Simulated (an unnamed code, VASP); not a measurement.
## Cross-check of CdCl2 between VASP and the unnamed code

Wanted: the spread between two codes on one cell, functional and k mesh. The cell comes out of the VASP series on this material, whose earlier steps may have relaxed, scaled or displaced it; both programs get it as it stands.

Main program and level: unnamed code; plane waves, with VASP 6.6.1 beside it; band structure at PBEsol, spin-orbit coupling, single point at PBEsol, spin-orbit coupling and band structure at PBEsol.

## 1. Set-up

Symmetry: R-3m, No. 166, trigonal system. Conventional cell: a = 3.850 Å, b = 3.850 Å, c = 17.460 Å, α = 90.00°, β = 90.00°, γ = 120.00°. Nearest to Cd lie 6 Cl at 2.63 Å. Cl has 3 Cd at 2.63 Å nearest. Farther neighbours and most contacts between anions are not listed.

## 2. The unnamed code: band structure, PBEsol, spin-orbit coupling

The unnamed code runs on its fully relativistic PAW (standard-fr) files.

Levels along a path test the potential and the projectors away from the mesh points.

Contents of input.yaml:

```yaml
crystal:
  lattice:
    - [1.925000042, 1.111399293, 5.82]
    - [-1.925000042, 1.111399293, 5.82]
    - [0.0, -2.222798585, 5.82]
  atoms:
    - { symbol: Cd, position: [0.0, 0.0, 0.0] }
    - { symbol: Cl, position: [0.2525217022, 0.2525217022, 0.2525217022] }
    - { symbol: Cl, position: [0.7474782978, 0.7474782978, 0.7474782978] }
hamiltonian:
  xc: pbesol
  pseudopotentials: { kind: paw_fr }
magnetization:
  noncollinear: true
  spin_orbit: true
kpoints:
  mp_grid: { grid: [8, 8, 8] }
  band_path:
    path:
      - [0.0, 0.0, 0.0]
      - [0.13333, 0.0, 0.0]
      - [0.3, 0.0, 0.0]
      - [0.46667, 0.0, 0.0]
      - [0.5, 0.0382, -0.0382]
      - [0.5, 0.10185, -0.10185]
      - [0.5, 0.16551, -0.16551]
      - [0.76782, 0.5, 0.23218]
      - [0.66481, 0.5, 0.33519]
      - [0.5618, 0.5, 0.4382]
      - [0.46667, 0.46667, 0.46667]
      - [0.3, 0.3, 0.3]
      - [0.13333, 0.13333, 0.13333]
      - [0.0, 0.0, 0.0]
      - [0.11516, 0.0, -0.11516]
      - [0.20729, 0.0, -0.20729]
      - [0.32246, 0.0, -0.32246]
      - [0.62361, 0.37639, 0.0]
      - [0.57211, 0.42789, 0.0]
      - [0.5206, 0.4794, 0.0]
      - [0.5, 0.5, 0.0]
      - [0.5206, 0.5206, 0.02546]
      - [0.57211, 0.57211, 0.08912]
      - [0.62361, 0.62361, 0.15278]
      - [0.64421, 0.64421, 0.21158]
      - [0.59271, 0.59271, 0.31459]
      - [0.5412, 0.5412, 0.41759]
      - [0.5, 0.0, 0.0]
      - [0.60301, 0.11516, 0.11516]
      - [0.70601, 0.23033, 0.23033]
      - [0.80902, 0.34549, 0.34549]
    npoints: 1
scf:
  occupations: { method: gaussian, width: 0.02 }
  n_extra_bands: 14
output:
  forces: true
  stress: true
  eigenvalues: true
```

Run with:

```bash
> dft run input.yaml --threads 2 --pin off --max-ram 4608MiB --backend cpu --events-out ev --progress --plain --runs-dir out
```

Numbers of over 12 decimals in the logs are rounded to 6 here.

The program printed:

```text
basis.fft_grid_basis auto: the FFT boxes are laid along the combinations [[1, 0, -1], [0, 1, -1], [0, 0, 1]] of the cell's own vectors, 3.850, 3.850 and 6.230 Å long. The dense box has 27×27×45 points. Along the cell's own vectors, as sized, it would have 45×45×45, 2.78 times as many. Of the 12 symmetry operations that the crystal satisfies within crystal.symmetry.tolerance (time reversal apart; of a slab, those that [...]
scf.n_extra_bands = 14 over 34 filled bands (N_el = 34.0): the run solves 48 bands
Engine: dft, aarch64-unknown-linux-gnu
Pseudopotentials: kind: paw_fr
Pseudopotential: Cd, paw_fr, valence charge 20, recommended cutoff 420 eV (normal), Cd.paw#standard-fr
Pseudopotential: Cl, paw_fr, valence charge 7, recommended cutoff 420 eV (normal), Cl.paw#standard-fr
Functional definition: PBEsol
  exchange = pbesol_x
  correlation = pbesol_c
non-collinear run that drives no moment, with spin-orbit: no starting moment large enough to seed its density (crystal.atoms[].spin), no starting occupations that ask for one, no magnetisation constraint and no magnetic field, so the semilocal B_xc is pinned to zero
Crystal: 3 atoms, lattice volume = 74.709 Å³
Basis set: ecut = 420 eV, 1465 PW (Γ), FFT grids on a1−a3, a2−a3, a3, exchange–correlation on 54×54×90 points (8 copies of the dense FFT grid, shifted against one another)
Bands: 48, of which v1, the nominal top of the filled ones, is band 34 counted from 1 (33 counted from 0)
Symmetry: 12 space group operations + 12 with time reversal
Magnetic group: BNS 166.98 (UNI 1328), of the structure as read, at distance tolerance 4.2e-5 Å
k-points: 65 of 512
Projection manifold: j_resolved (fully-relativistic pseudo-atomic orbitals)
Non-local potential: Cd, projectors of the file, l = 0: 3, l = 1: 4, l = 2: 4, l = 3: 2
Non-local potential: Cl, projectors of the file, l = 0: 2, l = 1: 4, l = 2: 4
PAW form: soft (Blöchl's): semilocal exchange-correlation on the pseudo side does not see the compensation charge
PAW frozen core: Cd, regenerated for the run's functional, and the local potential with it (the file was generated under x = pbe(κ = 0.804, μ = 0.219515), c = pbe(β = 0.066725))
PAW frozen core: Cl, regenerated for the run's functional, and the local potential with it (the file was generated under x = pbe(κ = 0.804, μ = 0.219515), c = pbe(β = 0.066725))
PAW one-centre angular grid: Cd, 590 points (default); XC on 64 Gauss nodes
PAW one-centre angular grid: Cl, 110 points (default); XC on 64 Gauss nodes
Initial density: superposition of atomic densities (chi_scale 0.1, normalization cell, long waves kept (reshape's long-wave potential 0.18 eV rms))
Initial wavefunctions: pseudopotential atomic-orbital guess
Functional: x = pbesol(κ = 0.804, μ = 0.123457), c = pbesol(β = 0.046)
SCF iter   1: F=—  HF=-10313.553351 eV  |F-HF|=—  |Δ(HF+E_count)|=         —  Δρ=7.29e-2  dr2=5.86e0  dr2_m=0.00e0 (ungated)  ethr=3.10e-3  |M|=0.00e0 ∫|m|=0.00e0 μB  |m|>n=0.0e0 m-floor=0.0e0 τ_xc=0.0e0  β_m=0.30  ⟨swp⟩=7.5  Hψ=7805  notcnv=0  defer=144
preconditioner: auto → Resta (q_TF=auto, 2.393 Å⁻¹)  ε∞=3.1  [insulator: Δε(μ)=2.567 eV  Ē_g=15.124 eV  σ=0.020 eV  W_gap=1.00  n_scr=22 (ndim 8)  ℏωp=21.9 eV  f_vac=0.106  D(μ)=0.00/eV (n_scr^D=0)  ε∞_Penn≈3.1]
spin=Noncollinear: Resta preconditioning applied to the charge; magnetization (m_x, m_y, m_z) channels mix plain (no charge-response kernel on spin).
SCF iter   2: F=—  HF=-10312.072175 eV  |F-HF|=—  |Δ(HF+E_count)|=    1.48e0  Δρ=3.48e-2  dr2=1.52e0  dr2_m=0.00e0 (ungated)  ethr=3.10e-3  |M|=0.00e0 ∫|m|=0.00e0 μB  |m|>n=0.0e0 m-floor=0.0e0 τ_xc=0.0e0  β_m=0.44  ⟨swp⟩=3.0  Hψ=2838  notcnv=0  defer=586
SCF iter   3: F=—  HF=-10311.597932 eV  |F-HF|=—  |Δ(HF+E_count)|=   4.74e-1  Δρ=9.67e-3  dr2=3.88e-2  dr2_m=0.00e0 (ungated)  ethr=3.10e-3  |M|=0.00e0 ∫|m|=0.00e0 μB  |m|>n=0.0e0 m-floor=0.0e0 τ_xc=0.0e0  β_m=0.70  ⟨swp⟩=3.0  Hψ=2300  notcnv=0  defer=586
SCF iter   4: F=—  HF=-10311.589433 eV  |F-HF|=—  |Δ(HF+E_count)|=   8.50e-3  Δρ=1.40e-3  dr2=2.02e-3  dr2_m=0.00e0 (ungated)  ethr=1.14e-4  |M|=0.00e0 ∫|m|=0.00e0 μB  |m|>n=0.0e0 m-floor=0.0e0 τ_xc=0.0e0  β_m=0.78  ⟨swp⟩=2.1  Hψ=3020  notcnv=0  defer=602
SCF iter   5: F=—  HF=-10311.589457 eV  |F-HF|=—  |Δ(HF+E_count)|=   2.36e-5  Δρ=4.90e-4  dr2=1.54e-4  dr2_m=0.00e0 (ungated)  ethr=5.95e-6  |M|=0.00e0 ∫|m|=0.00e0 μB  |m|>n=0.0e0 m-floor=0.0e0 τ_xc=0.0e0  β_m=0.84  ⟨swp⟩=2.0  Hψ=2128  notcnv=0  defer=602
SCF iter   6: F=—  HF=-10311.589594 eV  |F-HF|=—  |Δ(HF+E_count)|=   1.37e-4  Δρ=1.53e-4  dr2=2.17e-5  dr2_m=0.00e0 (ungated)  ethr=4.52e-7  |M|=0.00e0 ∫|m|=0.00e0 μB  |m|>n=0.0e0 m-floor=0.0e0 τ_xc=0.0e0  β_m=0.86  ⟨swp⟩=2.0  Hψ=2249  notcnv=0  defer=602
SCF iter   7: F=—  HF=-10311.589636 eV  |F-HF|=—  |Δ(HF+E_count)|=   4.18e-5  Δρ=2.55e-5  dr2=9.14e-7  dr2_m=0.00e0 (ungated)  ethr=6.38e-8  |M|=0.00e0 ∫|m|=0.00e0 μB  |m|>n=0.0e0 m-floor=0.0e0 τ_xc=0.0e0  β_m=0.93  ⟨swp⟩=2.0  Hψ=2111  notcnv=0  defer=602
SCF iter   8: F=-10311.589640 eV  HF=-10311.589640 eV  |F-HF|=2.14e-7  |Δ(HF+E_count)|=   4.00e-6  Δρ=7.48e-6  dr2=6.51e-8  dr2_m=0.00e0 (ungated)  ethr=2.94e-10  |M|=0.00e0 ∫|m|=0.00e0 μB  |m|>n=0.0e0 m-floor=0.0e0 τ_xc=0.0e0  ⟨swp⟩=12.4  Hψ=8630  notcnv=0
SCF 1 converged in 8 iterations: F = -10311.589640 eV  dr2 = 6.51e-8
  greatest PAW one-centre occupation: 1.000 electrons in one spin orbital (limit 2), on the Cd atom at site 0 (counted from 0), in its partial waves of l = 0
NSCF: frozen V_eff on 31 k-points
SCF converged after 8 iterations
Magnetization: |M| = 0.0000 μB,  M = (+0.0000, +0.0000, +0.0000) μB
Absolute magnetization: 0.0000 μB (∫|m|)
  site 0: m = (+0.0000, +0.0000, +0.0000) μB, |m| = 0.0000 μB  (R = 1.09 Å)
  site 1: m = (+0.0000, +0.0000, +0.0000) μB, |m| = 0.0000 μB  (R = 1.09 Å)
  site 2: m = (+0.0000, +0.0000, +0.0000) μB, |m| = 0.0000 μB  (R = 1.09 Å)
Free energy (F): -10311.589640 eV
Harris-Foulkes:  -10311.589640 eV  (|F-HF|=2.14e-7)
Internal energy: -10311.589640 eV  (E = F + TS)
E sigma→0 (E₀):  -10311.589640 eV
Fermi energy:    5.544224 eV
--- Per-component energies (eV) ---
  E_band       = -570.320347
  E_kinetic    = 825.662852
  E_local      = -5039.415554  (includes V_loc(G=0)·N_el)
  E_nonlocal   = 94.709408
  E_hartree    = 2273.393695
  E_xc         = -386.041924
  E_vxc        = -461.973183  (∫ρ·V_xc dr)
  E_paw        = -5300.715066  (= ΣΔE_a)
  E_vpaw       = -536.090630  (= ΣTr[D̂ρ^β])
  E_aug_tail   = 0.000200  (compensation charges beyond the density's cutoff)
  E_ewald      = -2779.684777
  E_core_change = 0.501526  (= ΣΔE_core)
  E_smearing   = -0.000000  (= −TS)
  E_closure    = 0.000000  (closes the sum)
  Σ components = -10311.589640   (vs F -10311.589640, Δ=0.00e0)
--- Forces (eV/Å), atoms counted from 1 ---
  atom   1  Cd    -0.00000000    -0.00000000    -0.00000000
  atom   2  Cl     0.00000000     0.00000000     0.05107609
  atom   3  Cl    -0.00000000    -0.00000000    -0.05107609
  max |Σ_I F_I| component: 6.94e-18 eV/Å
--- Stress (GPa, compression-positive) ---
       -0.445432       0.000000       0.000000
        0.000000      -0.445432       0.000000
        0.000000       0.000000       0.257291
  P = ⅓ Tr σ = -0.2112 GPa (-2.112 kbar)
--- Band table (eV; the first three rows and the last of 65) ---
  k-point 0: bands = [... 30 lower, 3.6298, 3.6298, 3.6486, 3.6486, 7.2364, 7.2364, 9.7725, 9.7725, ... 10 higher]
  k-point 1: bands = [... 30 lower, 3.5949, 3.5949, 3.6614, 3.6614, 7.7742, 7.7742, 10.2841, 10.2841, ... 10 higher]
  k-point 2: bands = [... 30 lower, 3.5314, 3.5314, 3.5786, 3.5786, 8.6172, 8.6172, 10.9088, 10.9088, ... 10 higher]
  k-point 64: bands = [... 30 lower, 3.7136, 3.7136, 3.7559, 3.7559, 8.3405, 8.3405, 9.8515, 9.8515, ... 10 higher]
```

Wall time 49 s (2 threads of Arm Neoverse N1, shared host); peak memory 0.65 GiB; 97 s of CPU time.

## 3. VASP: band structure, PBEsol, spin-orbit coupling

The same cell, functional, mesh and smearing now go to VASP, with its own data sets and cutoff.

Lines of VASP's logs that name or quote its potential files are left out.

Contents of INCAR:

```
SYSTEM = CdCl2
PREC = Accurate
ENCUT = 400
EDIFF = 1E-06
NELM = 100
ISMEAR = 0
SIGMA = 0.02
LREAL = .FALSE.
ALGO = Normal
GGA = PS
LNONCOLLINEAR = .TRUE.
MAGMOM = 0 0 0 0 0 0 0 0 0
NBANDS = 38
GGA_COMPAT = .FALSE.
LASPH = .TRUE.
LSORBIT = .TRUE.
LORBIT = 11
LWAVE = .FALSE.
LCHARG = .FALSE.
KPAR = 4
ISIF = 2
```

Contents of POSCAR:

```
CdCl2
1.0
    1.9250000420      1.1113992930      5.8200000000
   -1.9250000420      1.1113992930      5.8200000000
    0.0000000000     -2.2227985850      5.8200000000
Cd Cl
1 2
Direct
    0.0000000000      0.0000000000      0.0000000000
    0.2525217022      0.2525217022      0.2525217022
    0.7474782978      0.7474782978      0.7474782978
```

Contents of KPOINTS:

```
Automatic mesh
0
Gamma
8 8 8
0 0 0
```

Contents of KPOINTS_OPT:

```
Line mode
16
Line-mode
Reciprocal
  0.00000000   0.00000000   0.00000000 GAMMA
  0.50000000   0.00000000   0.00000000 L

  0.50000000   0.00000000   0.00000000 L
  0.50000000   0.19097768  -0.19097768 B1

  0.80902232   0.50000000   0.19097768 B
  0.50000000   0.50000000   0.50000000 Z

  0.50000000   0.50000000   0.50000000 Z
  0.00000000   0.00000000   0.00000000 GAMMA

  0.00000000   0.00000000   0.00000000 GAMMA
  0.34548884   0.00000000  -0.34548884 X

  0.65451116   0.34548884   0.00000000 Q
  0.50000000   0.50000000   0.00000000 F

  0.50000000   0.50000000   0.00000000 F
  0.65451116   0.65451116   0.19097768 P1

  0.65451116   0.65451116   0.19097768 P1
  0.50000000   0.50000000   0.50000000 Z

  0.50000000   0.00000000   0.00000000 L
  0.80902232   0.34548884   0.34548884 P
```

Potentials, in the order of the species: Cd and Cl (PBE family, release 64).

Run with:

```bash
> mpirun -np 4 vasp_ncl
```

The program printed:

```text
[banner, memory and clock lines left out]
running    4 mpi-ranks, on    1 nodes
 distrk:  each k-point on    1 cores,    4 groups
 distr:  one band on    1 cores,    1 groups

 POSCAR found type information on POSCAR CdCl
 POSCAR found :  2 types and       3 ions
|                                                                             |
|               ----> ADVICE to this user running VASP <----                  |
|                                                                             |
|     You enforced a specific xc type in the INCAR file but a different       |
|     [... a line on the potential file left out ...]
|     I HOPE YOU KNOW WHAT YOU ARE DOING!                                     |
|                                                                             |

 LDA part: xc-table for (Slater+PW92), standard interpolation
 POSCAR, INCAR and KPOINTS ok, starting setup
 FFT: planning ... GRIDC
 FFT: planning ... GRID_SOFT
 FFT: planning ... GRID
 WAVECAR not read
 entering main loop
       N       E                     dE             d eps       ncg     rms          rms(c)
DAV:   1     0.168790898665E+03    0.16879E+03   -0.10914E+04  5004   0.101E+03
DAV:   2     0.286632059827E+01   -0.16592E+03   -0.15995E+03  5916   0.277E+02
DAV:   3    -0.885891136541E+01   -0.11725E+02   -0.11664E+02  5868   0.754E+01
DAV:   4    -0.900099448351E+01   -0.14208E+00   -0.14195E+00  6070   0.865E+00
DAV:   5    -0.900350744555E+01   -0.25130E-02   -0.25128E-02  5928   0.115E+00    0.844E+00
DAV:   6    -0.848197143601E+01    0.52154E+00   -0.67569E-01  6054   0.142E+01    0.690E+00
DAV:   7    -0.844998654058E+01    0.31985E-01   -0.34440E-01  5616   0.464E+00    0.318E+00
DAV:   8    -0.844744980678E+01    0.25367E-02   -0.80149E-02  5496   0.353E+00    0.763E-01
DAV:   9    -0.844569036911E+01    0.17594E-02   -0.40258E-03  5648   0.982E-01    0.273E-01
DAV:  10    -0.844562463793E+01    0.65731E-04   -0.23467E-03  5836   0.591E-01    0.109E-01
DAV:  11    -0.844564201470E+01   -0.17377E-04   -0.51457E-04  5412   0.289E-01    0.660E-02
DAV:  12    -0.844565487096E+01   -0.12856E-04   -0.31527E-05  5650   0.546E-02    0.101E-02
DAV:  13    -0.844565852063E+01   -0.36497E-05   -0.71247E-06  5508   0.265E-02    0.405E-03
DAV:  14    -0.844565884930E+01   -0.32867E-06   -0.29180E-07  4074   0.549E-03
   1 F= -.84456588E+01 E0= -.84456588E+01  d E =-.120192E-17  mag=    -0.0000    -0.0000     0.0000
 Start KPOINTS_OPT (optional k-point list driver)
k-point batch [1-65\144]
       N       E                     dE             ncg
DAV:   1     0.254148058158E+04   -0.23201E+05     5036
DAV:   2    -0.839837013768E+04   -0.10940E+05     5952
DAV:   3    -0.913810665167E+04   -0.73974E+03     5780
DAV:   4    -0.914705970134E+04   -0.89530E+01     6184
DAV:   5    -0.914721782802E+04   -0.15813E+00     5890
DAV:   6    -0.914722182656E+04   -0.39985E-02     6148
DAV:   7    -0.914722194267E+04   -0.11611E-03     5972
DAV:   8    -0.914722194592E+04   -0.32521E-05     4796
DAV:   9    -0.914722194627E+04   -0.35003E-06     3570
[...]
k-point batch [131-144\144]
       N       E                     dE             ncg
DAV:   1     0.331843215078E+05   -0.95875E+04     1080
DAV:   2     0.309491647712E+05   -0.22352E+04     1278
DAV:   3     0.307970042297E+05   -0.15216E+03     1222
DAV:   4     0.307951371435E+05   -0.18671E+01     1364
DAV:   5     0.307951041700E+05   -0.32973E-01     1284
DAV:   6     0.307951033614E+05   -0.80859E-03     1310
DAV:   7     0.307951033390E+05   -0.22399E-04     1286
DAV:   8     0.307951033385E+05   -0.56404E-06      964
```

Hardware: 4 MPI ranks of AMD EPYC 9R45 (Zen 5), shared host.

Parts of OUTCAR (step 3):

```text
ion  position               nearest neighbor table
   1  0.000  0.000  0.000-   3 2.63   3 2.63   2 2.63   2 2.63   3 2.63   2 2.63
   2  0.253  0.253  0.253-   1 2.63   1 2.63   1 2.63
   3  0.747  0.747  0.747-   1 2.63   1 2.63   1 2.63

  LATTYP: Found a trigonal (rhomboedric) cell.
 ALAT       =     6.2300267696
 COS(alpha) =     0.8090535200

 Subroutine GETGRP returns: Found 12 space group operations
 (whereof 12 operations were pure point group operations)

The static configuration has the point symmetry D_3d.

 Found     65 irreducible k-points:

   k-points           NKPTS =     65   k-points in BZ     NKDIM =     65   number of bands    NBANDS=     38

   dimension x,y,z NGX =    42 NGY =   42 NGZ =   42
   dimension x,y,z NGXF=    84 NGYF=   84 NGZF=   84

   ENCUT  =  400.0 eV  29.40 Ry    5.42 a.u.  10.16 10.16 10.16*2*pi/ulx,y,z

   NELECT =      26.0000    total number of electrons

 k-points in reciprocal lattice and weights: Automatic mesh
   0.00000000  0.00000000  0.00000000       0.002
   0.12500000 -0.00000000  0.00000000       0.012
   0.25000000 -0.00000000  0.00000000       0.012
   0.37500000  0.00000000 -0.00000000       0.012
   0.50000000 -0.00000000  0.00000000       0.006
   0.12500000  0.12500000  0.00000000       0.012
   0.25000000  0.12500000 -0.00000000       0.023
   0.37500000  0.12500000  0.00000000       0.023
   0.50000000  0.12500000 -0.00000000       0.023
[...]
-0.37500000  0.50000000  0.37500000       0.012
   0.50000000  0.50000000  0.50000000       0.002

 average (electrostatic) potential at core
       1 -39.5843       2 -94.1258       3 -94.1258

 E-fermi :  -0.2280

 k-point     1 :       0.0000    0.0000    0.0000
  band No.  band energies     occupation
    ...
     22      -0.5852      1.00000
     23      -0.5531      1.00000
     24      -0.5531      1.00000
     25      -0.5431      1.00000
     26      -0.5431      1.00000
     27       3.0414      0.00000
     28       3.0414      0.00000
     29       5.6066      0.00000
     30       5.6066      0.00000
     31       8.4155      0.00000
    ...

 k-point     2 :       0.1250   -0.0000    0.0000
  band No.  band energies     occupation
    ...
     22      -0.9451      1.00000
     23      -0.5949      1.00000
     24      -0.5949      1.00000
     25      -0.5239      1.00000
     26      -0.5239      1.00000
     27       3.5801      0.00000
     28       3.5801      0.00000
     29       6.1211      0.00000
     30       6.1211      0.00000
     31       7.8497      0.00000
    ...

 k-point     3 :       0.2500   -0.0000    0.0000
  band No.  band energies     occupation
    ...
     22      -1.4627      1.00000
     23      -0.6572      1.00000
     24      -0.6572      1.00000
     25      -0.6102      1.00000
     26      -0.6102      1.00000
     27       4.4245      0.00000
     28       4.4245      0.00000
     29       6.7498      0.00000
     30       6.7498      0.00000
     31       7.8124      0.00000
    ...

  Total       -0.1925004     -0.1925004      0.1058636      0.0000000      0.0000000      0.0000000
  in kB       -4.1282613     -4.1282613      2.2702936      0.0000000      0.0000000      0.0000000
  external PRESSURE =      -1.9954097 kB  Pullay stress =       0.0000000 kB

  energy-cutoff  :      400.00
  volume of cell :       74.71
      direct lattice vectors                 reciprocal lattice vectors
     1.925000042  1.111399293  5.820000000     0.259740254  0.149961106  0.057273769
    -1.925000042  1.111399293  5.820000000    -0.259740254  0.149961106  0.057273769
     0.000000000 -2.222798585  5.820000000     0.000000000 -0.299922211  0.057273769

 POSITION                                       TOTAL-FORCE (eV/Angst)
 -----------------------------------------------------------------------------------
      0.00000      0.00000      0.00000         0.000000     -0.000000     -0.000000
      0.00000      0.00000      4.40903         0.000000      0.000000      0.002164
      0.00000      0.00000     13.05097         0.000000     -0.000000     -0.002164
 -----------------------------------------------------------------------------------
    total drift:                               -0.000000     -0.000000      0.000000

  FREE ENERGIE OF THE ION-ELECTRON SYSTEM (eV)
  ---------------------------------------------------
  free  energy   TOTEN  =        -8.4456588493 eV

  energy  without entropy=       -8.4456588493  energy(sigma->0) =       -8.44565885

 Spin-Orbit-Coupling matrix elements
 Ion:    1  E_soc:     -0.0513385
 Ion:    2  E_soc:     -0.0034159
 Ion:    3  E_soc:     -0.0034159

 total charge
# of ion       s       p       d       tot
------------------------------------------
    1        0.337   0.251   9.613  10.201
    2        1.594   3.478   0.000   5.072
    3        1.594   3.478   0.000   5.072
--------------------------------------------------
tot          3.525   7.206   9.613  20.344

 magnetization (x)
# of ion       s       p       d       tot
------------------------------------------
    1       -0.000  -0.000   0.000  -0.000
    2        0.000   0.000   0.000   0.000
    3        0.000   0.000   0.000   0.000
--------------------------------------------------
tot         -0.000  -0.000   0.000  -0.000

 magnetization (y)
# of ion       s       p       d       tot
------------------------------------------
    1        0.000   0.000  -0.000  -0.000
    2        0.000   0.000   0.000   0.000
    3        0.000   0.000   0.000   0.000
--------------------------------------------------
tot          0.000   0.000  -0.000  -0.000

 magnetization (z)
# of ion       s       p       d       tot
------------------------------------------
    1        0.000   0.000   0.000   0.000
    2        0.000   0.000   0.000   0.000
    3        0.000   0.000   0.000   0.000
--------------------------------------------------
tot          0.000   0.000   0.000   0.000

[... 3 further parts left out ...]
```

The run ends at a pressure of -0.20 GPa, with forces up to 0.0022 eV/Å.

(Continued in part 2 of 2.)

[Lines on the potential files, build, host, timing and source positions are cut from VASP's logs without a mark.]

[Logs are printed without paths, hosts, clocks, repeated set-up lines and the standing remarks that a program may print on its own settings, such as how far it seeks lower states.]

[Hosts, paths, dates, database ids (printed as entryN), source tags and the programs' standing remarks are cut or masked in the printed files.]
